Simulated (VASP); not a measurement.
# NaLiZnS2 (P3m1) in VASP: notebook, part 2 of 2

VASP 6.6.1.

## (3) Single point, BLYP+D3(BJ)

Input file INCAR:

```
AGGAC = 1.0
AGGAX = 1.0
ALDAC = 0.0
ALDAX = 1.0
ALGO = Normal
EDIFF = 1E-7
ENCUT = 520
GGA = B5
ISIF = 2
ISMEAR = 0
IVDW = 12
LASPH = T
LCHARG = F
LREAL = F
LWAVE = F
NBANDS = 25
NELM = 60
PREC = Accurate
SIGMA = 0.01
VDW_A1 = 0.4298
VDW_A2 = 4.2359
VDW_S6 = 1.0
VDW_S8 = 2.6996
```

Input file KPOINTS:

```
k-points
0
Gamma
  6 6 4
```

Input file POSCAR:

```
NaLiZnS2
1.0
    3.8811674508      0.0000000000      0.0000000000
   -1.9405837254      3.3611896087      0.0000000000
    0.0000000000      0.0000000000      6.5512246010
Na Li Zn S
1 1 1 2
Direct
    0.0000000000      0.0000000000      0.0221117400
    0.3333333333      0.6666666667      0.3536124402
    0.6666666667      0.3333333333      0.6152124231
    0.3333333333      0.6666666667      0.7450251599
    0.6666666667      0.3333333333      0.2640382369
```

Potentials or basis: VASP PAW PBE potentials, release 64 (Na_pv, Li_sv, Zn, S).

Started as:

```sh
> cat potpaw_PBE.64/Na_pv/POTCAR potpaw_PBE.64/Li_sv/POTCAR potpaw_PBE.64/Zn/POTCAR potpaw_PBE.64/S/POTCAR > POTCAR
> mpirun -np 1 vasp_std > vasp.out
```

OUTCAR:

```text
EDIFF = 1E-7
   ENCUT = 520
   GGA = B5
   ISIF = 2
   ISMEAR = 0
   IVDW = 12
   LASPH = T
   LREAL = F
   NELM = 60
   PREC = Accurate
 IVDW          = 12

 ion  position               nearest neighbor table
   1  0.000  0.000  0.022-   5 2.74   5 2.74   5 2.74
   2  0.333  0.667  0.354-   5 2.32   5 2.32   5 2.32   4 2.56   3 2.82   3 2.82   3 2.82
   3  0.667  0.333  0.615-   5 2.30   4 2.40   4 2.40   4 2.40   2 2.82   2 2.82   2 2.82
   4  0.333  0.667  0.745-   3 2.40   3 2.40   3 2.40   2 2.56
   5  0.667  0.333  0.264-   3 2.30   2 2.32   2 2.32   2 2.32   1 2.74   1 2.74   1 2.74

  LATTYP: Found a hexagonal cell.
 ALAT       =     3.8811674508
 C/A-ratio  =     1.6879520619

  Lattice vectors:

 A1 = (   3.8811674508,   0.0000000000,   0.0000000000)
 A2 = (  -1.9405837254,   3.3611896087,   0.0000000000)
 A3 = (   0.0000000000,   0.0000000000,   6.5512246010)

Analysis of symmetry for initial positions (statically):
=====================================================================
 Subroutine PRICEL returns:
[... 176 lines left out ...]

 E-fermi :   2.8577     XC(G=0):  -8.8884

 val. band max:        2.6741804740   @ k =   0.0000   0.0000   0.0000
 cond. band min:       4.8142654415   @ k =   0.0000   0.0000   0.0000
 fundamental gap:      2.1400849675
 Fermi energy:         2.8576836653

 k-point     1 :       0.0000    0.0000    0.0000
  band No.  band energies     occupation
      1     -42.0299      2.00000
      2     -20.0707      2.00000
      3     -20.0528      2.00000
      4     -20.0528      2.00000
      5      -9.9220      2.00000
      6      -8.5041      2.00000
[... 661 lines left out ...]
     24      12.3652      0.00000
     25      12.4623      0.00000

------------------------ aborting loop because EDIFF is reached ----------------------------------------

 Edisp (eV)   -3.38175

 E8    (eV) :    -2.4091

  FORCE on cell =-STRESS in cart. coord.  units (eV):
  Direction    XX          YY          ZZ          XY          YZ          ZX
  --------------------------------------------------------------------------------------
  -------------------------------------------------------------------------------------
  Total       0.01454     0.01454     0.04382    -0.00000    -0.00000     0.00000
  in kB       0.27266     0.27266     0.82142    -0.00000    -0.00000     0.00000
  external pressure =        0.46 kB  Pullay stress =        0.00 kB

 VOLUME and BASIS-vectors are now :
 -----------------------------------------------------------------------------
  energy-cutoff  :      520.00
  volume of cell :       85.46
      direct lattice vectors                 reciprocal lattice vectors
     3.881167451  0.000000000  0.000000000     0.257654433  0.148756856  0.000000000
    -1.940583725  3.361189609  0.000000000     0.000000000  0.297513713  0.000000000
     0.000000000  0.000000000  6.551224601     0.000000000  0.000000000  0.152643217

 POSITION                                       TOTAL-FORCE (eV/Angst)
 -----------------------------------------------------------------------------------
      0.00000      0.00000      0.14486        -0.000000      0.000000      0.006296
     -0.00000      2.24079      2.31659         0.000000     -0.000000     -0.004744
      1.94058      1.12040      4.03039        -0.000000      0.000000      0.005043
     -0.00000      2.24079      4.88083         0.000000     -0.000000      0.013735
      1.94058      1.12040      1.72977         0.000000     -0.000000     -0.020329
 -----------------------------------------------------------------------------------
    total drift:                               -0.000001      0.000001      0.000760

  FREE ENERGIE OF THE ION-ELECTRON SYSTEM (eV)
  ---------------------------------------------------
  free  energy   TOTEN  =       -19.3123934649 eV

  energy  without entropy=      -19.3123934649  energy(sigma->0) =      -19.31239346
```

OSZICAR:

```text
N       E                     dE             d eps       ncg     rms          rms(c)
DAV:   1     0.259710501973E+03    0.25971E+03   -0.15290E+04  1200   0.158E+03
DAV:   2     0.111142631738E+02   -0.24860E+03   -0.23647E+03  1233   0.372E+02
DAV:   3    -0.159235855691E+02   -0.27038E+02   -0.26782E+02  1791   0.115E+02
DAV:   4    -0.174760894232E+02   -0.15525E+01   -0.15386E+01  2031   0.218E+01
DAV:   5    -0.175343121427E+02   -0.58223E-01   -0.58198E-01  1647   0.334E+00    0.745E+00
DAV:   6    -0.160758912909E+02    0.14584E+01   -0.22881E+00  1867   0.511E+01    0.640E+00
DAV:   7    -0.159582506713E+02    0.11764E+00   -0.19383E+00  1548   0.791E+00    0.362E+00
DAV:   8    -0.159387131434E+02    0.19538E-01   -0.11366E-01  1588   0.223E+00    0.206E+00
DAV:   9    -0.159304414054E+02    0.82717E-02   -0.22159E-02  1623   0.109E+00    0.305E-01
DAV:  10    -0.159308058035E+02   -0.36440E-03   -0.74664E-03  1393   0.491E-01    0.193E-01
DAV:  11    -0.159306980386E+02    0.10776E-03   -0.55315E-04  1614   0.145E-01    0.112E-01
DAV:  12    -0.159306270470E+02    0.70992E-04   -0.34422E-04  1573   0.135E-01    0.794E-02
DAV:  13    -0.159306390898E+02   -0.12043E-04   -0.10073E-04  1855   0.608E-02    0.513E-02
DAV:  14    -0.159306411235E+02   -0.20337E-05   -0.20077E-05  1323   0.269E-02    0.690E-03
DAV:  15    -0.159306411306E+02   -0.70831E-08   -0.22036E-06  1476   0.871E-03    0.286E-03
DAV:  16    -0.159306411710E+02   -0.40393E-07   -0.16309E-07  1119   0.299E-03
   1 F= -.19312393E+02 E0= -.19312393E+02  d E =-.448720-150
```

It took 2.2 min on 1 thread of Intel Xeon 8259CL, shared host; peak memory 0.24 GiB.

What came out:

| Quantity | Value |
| --- | --- |
| Free energy | -19.3124 eV |
| Largest force | 0.020 eV/Å |
| Band gap on the k mesh | 2.14 eV |
| Dispersion energy per atom | -0.676 eV |

Forces in eV/Å, atoms in the order of the input:
```
Na   0.000  0.000  0.006
Li   0.000  0.000 -0.005
Zn   0.000  0.000  0.005
S    0.000  0.000  0.014
S    0.000  0.000 -0.020
```

Caveat: the cutoff is under 1.25 times the usual one of these potentials, so pressure, stress and relaxed cells hold a basis-set (Pulay) error; the PAW data sets were made with another functional, which shifts forces and pressure a little. A k mesh can miss the band edges.

## (4) Single point, PBEsol

This run uses another cell than the first one, of 17.92 Å³/atom.

Input file INCAR:

```
SYSTEM = NaLiZnS2
PREC     = Accurate       ! precision mode
ENCUT    = 520            ! plane-wave cutoff, eV
EDIFF    = 1E-7           ! SCF threshold, eV
ISMEAR   = 0              ! smearing method
SIGMA    = 0.01           ! smearing width, eV
LREAL    = .FALSE.        ! projectors in reciprocal space
LASPH    = .TRUE.         ! aspherical terms in the spheres
NELM     = 60             ! most SCF steps
ALGO     = Normal         ! electronic algorithm
ISIF     = 2              ! what is computed and relaxed
LWAVE    = .FALSE.        ! write WAVECAR
LCHARG   = .FALSE.        ! write CHGCAR
GGA      = PS             ! functional
NBANDS   = 25             ! bands
```

Input file KPOINTS:

```
regular mesh
0
G
  6 6 4
  0 0 0
```

Input file POSCAR:

```
NaLiZnS2
1.0
    3.9186635906      0.0000000000      0.0000000000
   -1.9593317953      3.3936622184      0.0000000000
    0.0000000000      0.0000000000      6.7362505261
Na Li Zn S
1 1 1 2
Direct
    0.0000000000      0.0000000000      0.0246670755
    0.3333333333      0.6666666667      0.3579138487
    0.6666666667      0.3333333333      0.6121520017
    0.3333333333      0.6666666667      0.7342807305
    0.6666666667      0.3333333333      0.2709863435
```

Started as:

```sh
> cat potpaw_PBE.64/Na_pv/POTCAR potpaw_PBE.64/Li_sv/POTCAR potpaw_PBE.64/Zn/POTCAR potpaw_PBE.64/S/POTCAR > POTCAR
> mpirun -np 1 vasp_std > vasp.out
```

It took 97 s on 1 thread of Intel Xeon 8259CL, shared host; peak memory 0.23 GiB.

The run converged. Its results:

| Item | Value |
| --- | --- |
| Free energy | -19.1073 eV |
| Largest force | 0.018 eV/Å |
| Band gap on the k mesh | 1.84 eV |

Forces in eV/Å, atoms in the order of the input:
```
Na   0.000  0.000  0.000
Li   0.000  0.000  0.005
Zn   0.000  0.000 -0.007
S    0.000  0.000  0.018
S    0.000  0.000 -0.016
```

Levels at points of the mesh, in eV from the valence-band top:
| k point | band 15 | band 16 | band 17 | band 18 | band 19 | band 20 |
| --- | --- | --- | --- | --- | --- | --- |
| (0.00, 0.00, 0.00) | -0.30 | 0.00 | 0.00 | 1.84 | 4.81 | 6.22 |
| (0.50, 0.00, 0.00) | -2.04 | -1.40 | -0.59 | 3.26 | 4.63 | 6.08 |
| (0.00, 0.00, 0.50) | -0.84 | -0.08 | -0.08 | 2.60 | 5.55 | 6.14 |
| (0.50, 0.00, 0.50) | -1.78 | -1.08 | -0.69 | 3.23 | 3.84 | 5.29 |

Caveat: the cutoff is under 1.25 times the usual one of these potentials, so pressure, stress and relaxed cells hold a basis-set (Pulay) error; the PAW data sets were made with another functional, which shifts forces and pressure a little.

## (5) Relaxation of cell and atoms, LDA

This run uses another cell than the first one, of 18.74 Å³/atom.

Input file INCAR:

```
SYSTEM = NaLiZnS2
  PREC = Accurate
  ENCUT = 600
  EDIFF = 1E-7
  ISMEAR = 0
  SIGMA = 0.01
  LREAL = .False.
  LASPH = .True.
  NELM = 80
  ALGO = Normal
  ISIF = 3
  LWAVE = .False.
  LCHARG = .False.
  IBRION = 2
  NSW = 80
  EDIFFG = -0.01
```

Input file KPOINTS:

```
regular mesh
0
Gamma
  6 6 4
  0 0 0
```

Input file POSCAR:

```
NaLiZnS2
1.0
    3.9820560000      0.0000000000      0.0000000000
   -1.9910280000      3.4485616553      0.0000000000
    0.0000000000      0.0000000000      6.8238500000
Na Li Zn S
1 1 1 2
Direct
    0.0000000000      0.0000000000      0.0261640000
    0.3333333333      0.6666666667      0.3566470000
    0.6666666667      0.3333333333      0.6116340000
    0.3333333333      0.6666666667      0.7338120000
    0.6666666667      0.3333333333      0.2717430000
```

Potentials or basis: VASP PAW LDA potentials, release 64 (Na_pv, Li_sv, Zn, S).

Started as:

```sh
> cat potpaw_LDA.64/Na_pv/POTCAR potpaw_LDA.64/Li_sv/POTCAR potpaw_LDA.64/Zn/POTCAR potpaw_LDA.64/S/POTCAR > POTCAR
> mpirun -np 1 vasp_std > vasp.out
```

OUTCAR:

```text
SYSTEM = NaLiZnS2
   PREC = Accurate
   ENCUT = 600
   EDIFF = 1E-7
   ISMEAR = 0
   LREAL = .False.
   LASPH = .True.
   NELM = 80
   ISIF = 3
   IBRION = 2
   NSW = 80
   EDIFFG = -0.01

 ion  position               nearest neighbor table
   1  0.000  0.000  0.026-
   2  0.333  0.667  0.357-   5 2.37   5 2.37   5 2.37   4 2.57
   3  0.667  0.333  0.612-   5 2.32   4 2.45   4 2.45   4 2.45
   4  0.333  0.667  0.734-   3 2.45   3 2.45   3 2.45   2 2.57
   5  0.667  0.333  0.272-   3 2.32   2 2.37   2 2.37   2 2.37

  LATTYP: Found a hexagonal cell.
 ALAT       =     3.9820560000
 C/A-ratio  =     1.7136499336

  Lattice vectors:

 A1 = (   3.9820560000,   0.0000000000,   0.0000000000)
 A2 = (  -1.9910280000,   3.4485616553,   0.0000000000)
 A3 = (   0.0000000000,   0.0000000000,   6.8238500000)

Analysis of symmetry for initial positions (statically):
=====================================================================
 Subroutine PRICEL returns:
 Original cell was already a primitive cell.

 Routine SETGRP: Setting up the symmetry group for a
 hexagonal supercell.
[... 171 lines left out ...]
  free energy    TOTEN  =       -20.20013517 eV

  energy without entropy =      -20.20013517  energy(sigma->0) =      -20.20013517

------------------------ aborting loop because EDIFF is reached ----------------------------------------

  FORCE on cell =-STRESS in cart. coord.  units (eV):
  Direction    XX          YY          ZZ          XY          YZ          ZX
  --------------------------------------------------------------------------------------
  -------------------------------------------------------------------------------------
  Total       -2.4975489     -2.4975489     -2.3205029      0.0000000      0.0000000      0.0000000
  in kB      -42.7021505    -42.7021505    -39.6750853      0.0000000      0.0000000      0.0000000
  external PRESSURE =     -41.6931287 kB  Pullay stress =       0.0000000 kB
[... 98 lines left out ...]
  FREE ENERGIE OF THE ION-ELECTRON SYSTEM (eV)
  ---------------------------------------------------
  free  energy   TOTEN  =       -20.3010996682 eV

  energy  without entropy=      -20.3010996682  energy(sigma->0) =      -20.30109967

[... ionic steps 4 to 10 ...]

--------------------------------------- Ionic step       11  -------------------------------------------

 number of electron      33.9999991 magnetization

------------------------ aborting loop because EDIFF is reached ----------------------------------------
[... 73 lines left out ...]
--------------------------------------- Ionic step       13  -------------------------------------------

 number of electron      33.9999991 magnetization

 Free energy of the ion-electron system (eV)
  ---------------------------------------------------
  ext. energy  EPLUGINS =         0.00000000
  ---------------------------------------------------
  free energy    TOTEN  =       -20.31070483 eV

  energy without entropy =      -20.31070483  energy(sigma->0) =      -20.31070483

 E-fermi :   2.2844     XC(G=0):  -9.7606

 val. band max:        2.1921798843   @ k =   0.0000   0.0000   0.0000
 cond. band min:       4.0983676148   @ k =   0.0000   0.0000   0.0000
 fundamental gap:      1.9061877305
 Fermi energy:         2.2844381082

 k-point     1 :       0.0000    0.0000    0.0000
  band No.  band energies     occupation
      1     -40.8248      2.00000
      2     -20.2700      2.00000
      3     -20.2534      2.00000
      4     -20.2534      2.00000
      5     -10.5196      2.00000
      6      -9.0224      2.00000
[... 597 lines left out ...]
  FREE ENERGIE OF THE ION-ELECTRON SYSTEM (eV)
  ---------------------------------------------------
  free  energy   TOTEN  =       -20.3107048278 eV

  energy  without entropy=      -20.3107048278  energy(sigma->0) =      -20.31070483

 reached required accuracy - stopping structural energy minimisation
```

It took 8.7 min on 1 thread of Intel Xeon 8259CL, shared host; peak memory 0.24 GiB.

Results:

```
Free energy                           : -20.3107 eV
Relaxed volume                        : 17.10 Å³/atom
Relaxed cell                          : a = 3.866 Å, b = 3.866 Å, c = 6.605 Å, α = 90.00°, β = 90.00°, γ = 120.00°
Space group after relaxing (to 0.1 Å) : P3m1 (No. 156)
Energy gained by relaxing             : 22.1 meV/atom
Ionic steps                           : 13
Pressure after relaxing               : 0.0 GPa
Largest force after relaxing          : 0.006 eV/Å
Band gap on the k mesh                : 1.91 eV
```

Forces on the atoms (eV/Å):
```
Na   0.000  0.000 -0.001
Li   0.000  0.000 -0.006
Zn   0.000  0.000 -0.002
S    0.000  0.000  0.005
S    0.000  0.000  0.005
```

Step by step:
```tsv
step	energy change (eV)	largest force (eV/Å)	pressure (GPa)	volume (Å³)
1	0.0000	0.2264	-4.17	93.71
2	-0.1003	0.2991	-0.52	87.25
3	-0.1010	0.3494	-0.15	86.72
4	-0.1074	0.1123	-0.06	86.15
5	-0.1077	0.1037	-0.04	86.01
6	-0.1090	0.0690	-0.03	85.88
7	-0.1102	0.0346	-0.03	85.62
8	-0.1102	0.0356	-0.03	85.58
9	-0.1104	0.0267	0.02	85.50
10	-0.1105	0.0204	0.07	85.41
11	-0.1105	0.0199	-0.05	85.53
12	-0.1105	0.0104	-0.01	85.49
13	-0.1106	0.0063	-0.01	85.48
```

Final structure:
```yaml
crystal:
  lattice:
    - [3.86579, 0.00000, 0.00000]
    - [-1.93290, 3.34788, 0.00000]
    - [0.00000, 0.00000, 6.60484]
  atoms:
    - { symbol: Na, position: [0.00000, 0.00000, 0.02401] }
    - { symbol: Li, position: [0.33333, 0.66667, 0.35770] }
    - { symbol: Zn, position: [0.66667, 0.33333, 0.61311] }
    - { symbol: S, position: [0.33333, 0.66667, 0.73681] }
    - { symbol: S, position: [0.66667, 0.33333, 0.26837] }
```

Caveat: the cutoff is under 1.25 times the usual one of these potentials, so pressure, stress and relaxed cells hold a basis-set (Pulay) error. A k mesh can miss the band edges.

## (6) Summary

```tsv
task	level	potentials or basis	cell	cutoff (eV)	gap on the mesh (eV)	largest force (eV/Å)
single point	LDA	VASP PAW LDA potentials, release 64 (Na_pv, Li_sv, Zn, S)	a = 3.864, b = 3.864, c = 6.605 Å, angles 90.0, 90.0, 120.0°, 5 atoms, atomic positions A	520	1.91	0.02
single point	BLYP+D3(BJ)	VASP PAW PBE potentials, release 64 (Na_pv, Li_sv, Zn, S)	a = 3.881, b = 3.881, c = 6.551 Å, angles 90.0, 90.0, 120.0°, 5 atoms, atomic positions B	520	2.14	0.02
single point	PBEsol	VASP PAW PBE potentials, release 64 (Na_pv, Li_sv, Zn, S)	a = 3.919, b = 3.919, c = 6.736 Å, angles 90.0, 90.0, 120.0°, 5 atoms, atomic positions C	520	1.84	0.02
relaxation of cell and atoms	LDA	VASP PAW LDA potentials, release 64 (Na_pv, Li_sv, Zn, S)	relaxed from a = 3.982, b = 3.982, c = 6.824 Å, angles 90.0, 90.0, 120.0°, 5 atoms, atomic positions D	600	1.91	0.01
```

Alike in all rows: no spin polarisation; k mesh 6 × 6 × 4; smearing gaussian 0.01 eV.

Caveats: the cutoff is under 1.25 times the usual one of these potentials, so pressure, stress and relaxed cells hold a basis-set (Pulay) error; the PAW data sets were made with another functional, which shifts forces and pressure a little (at least some runs).

Absolute energies hang on the potentials; compare differences alone.
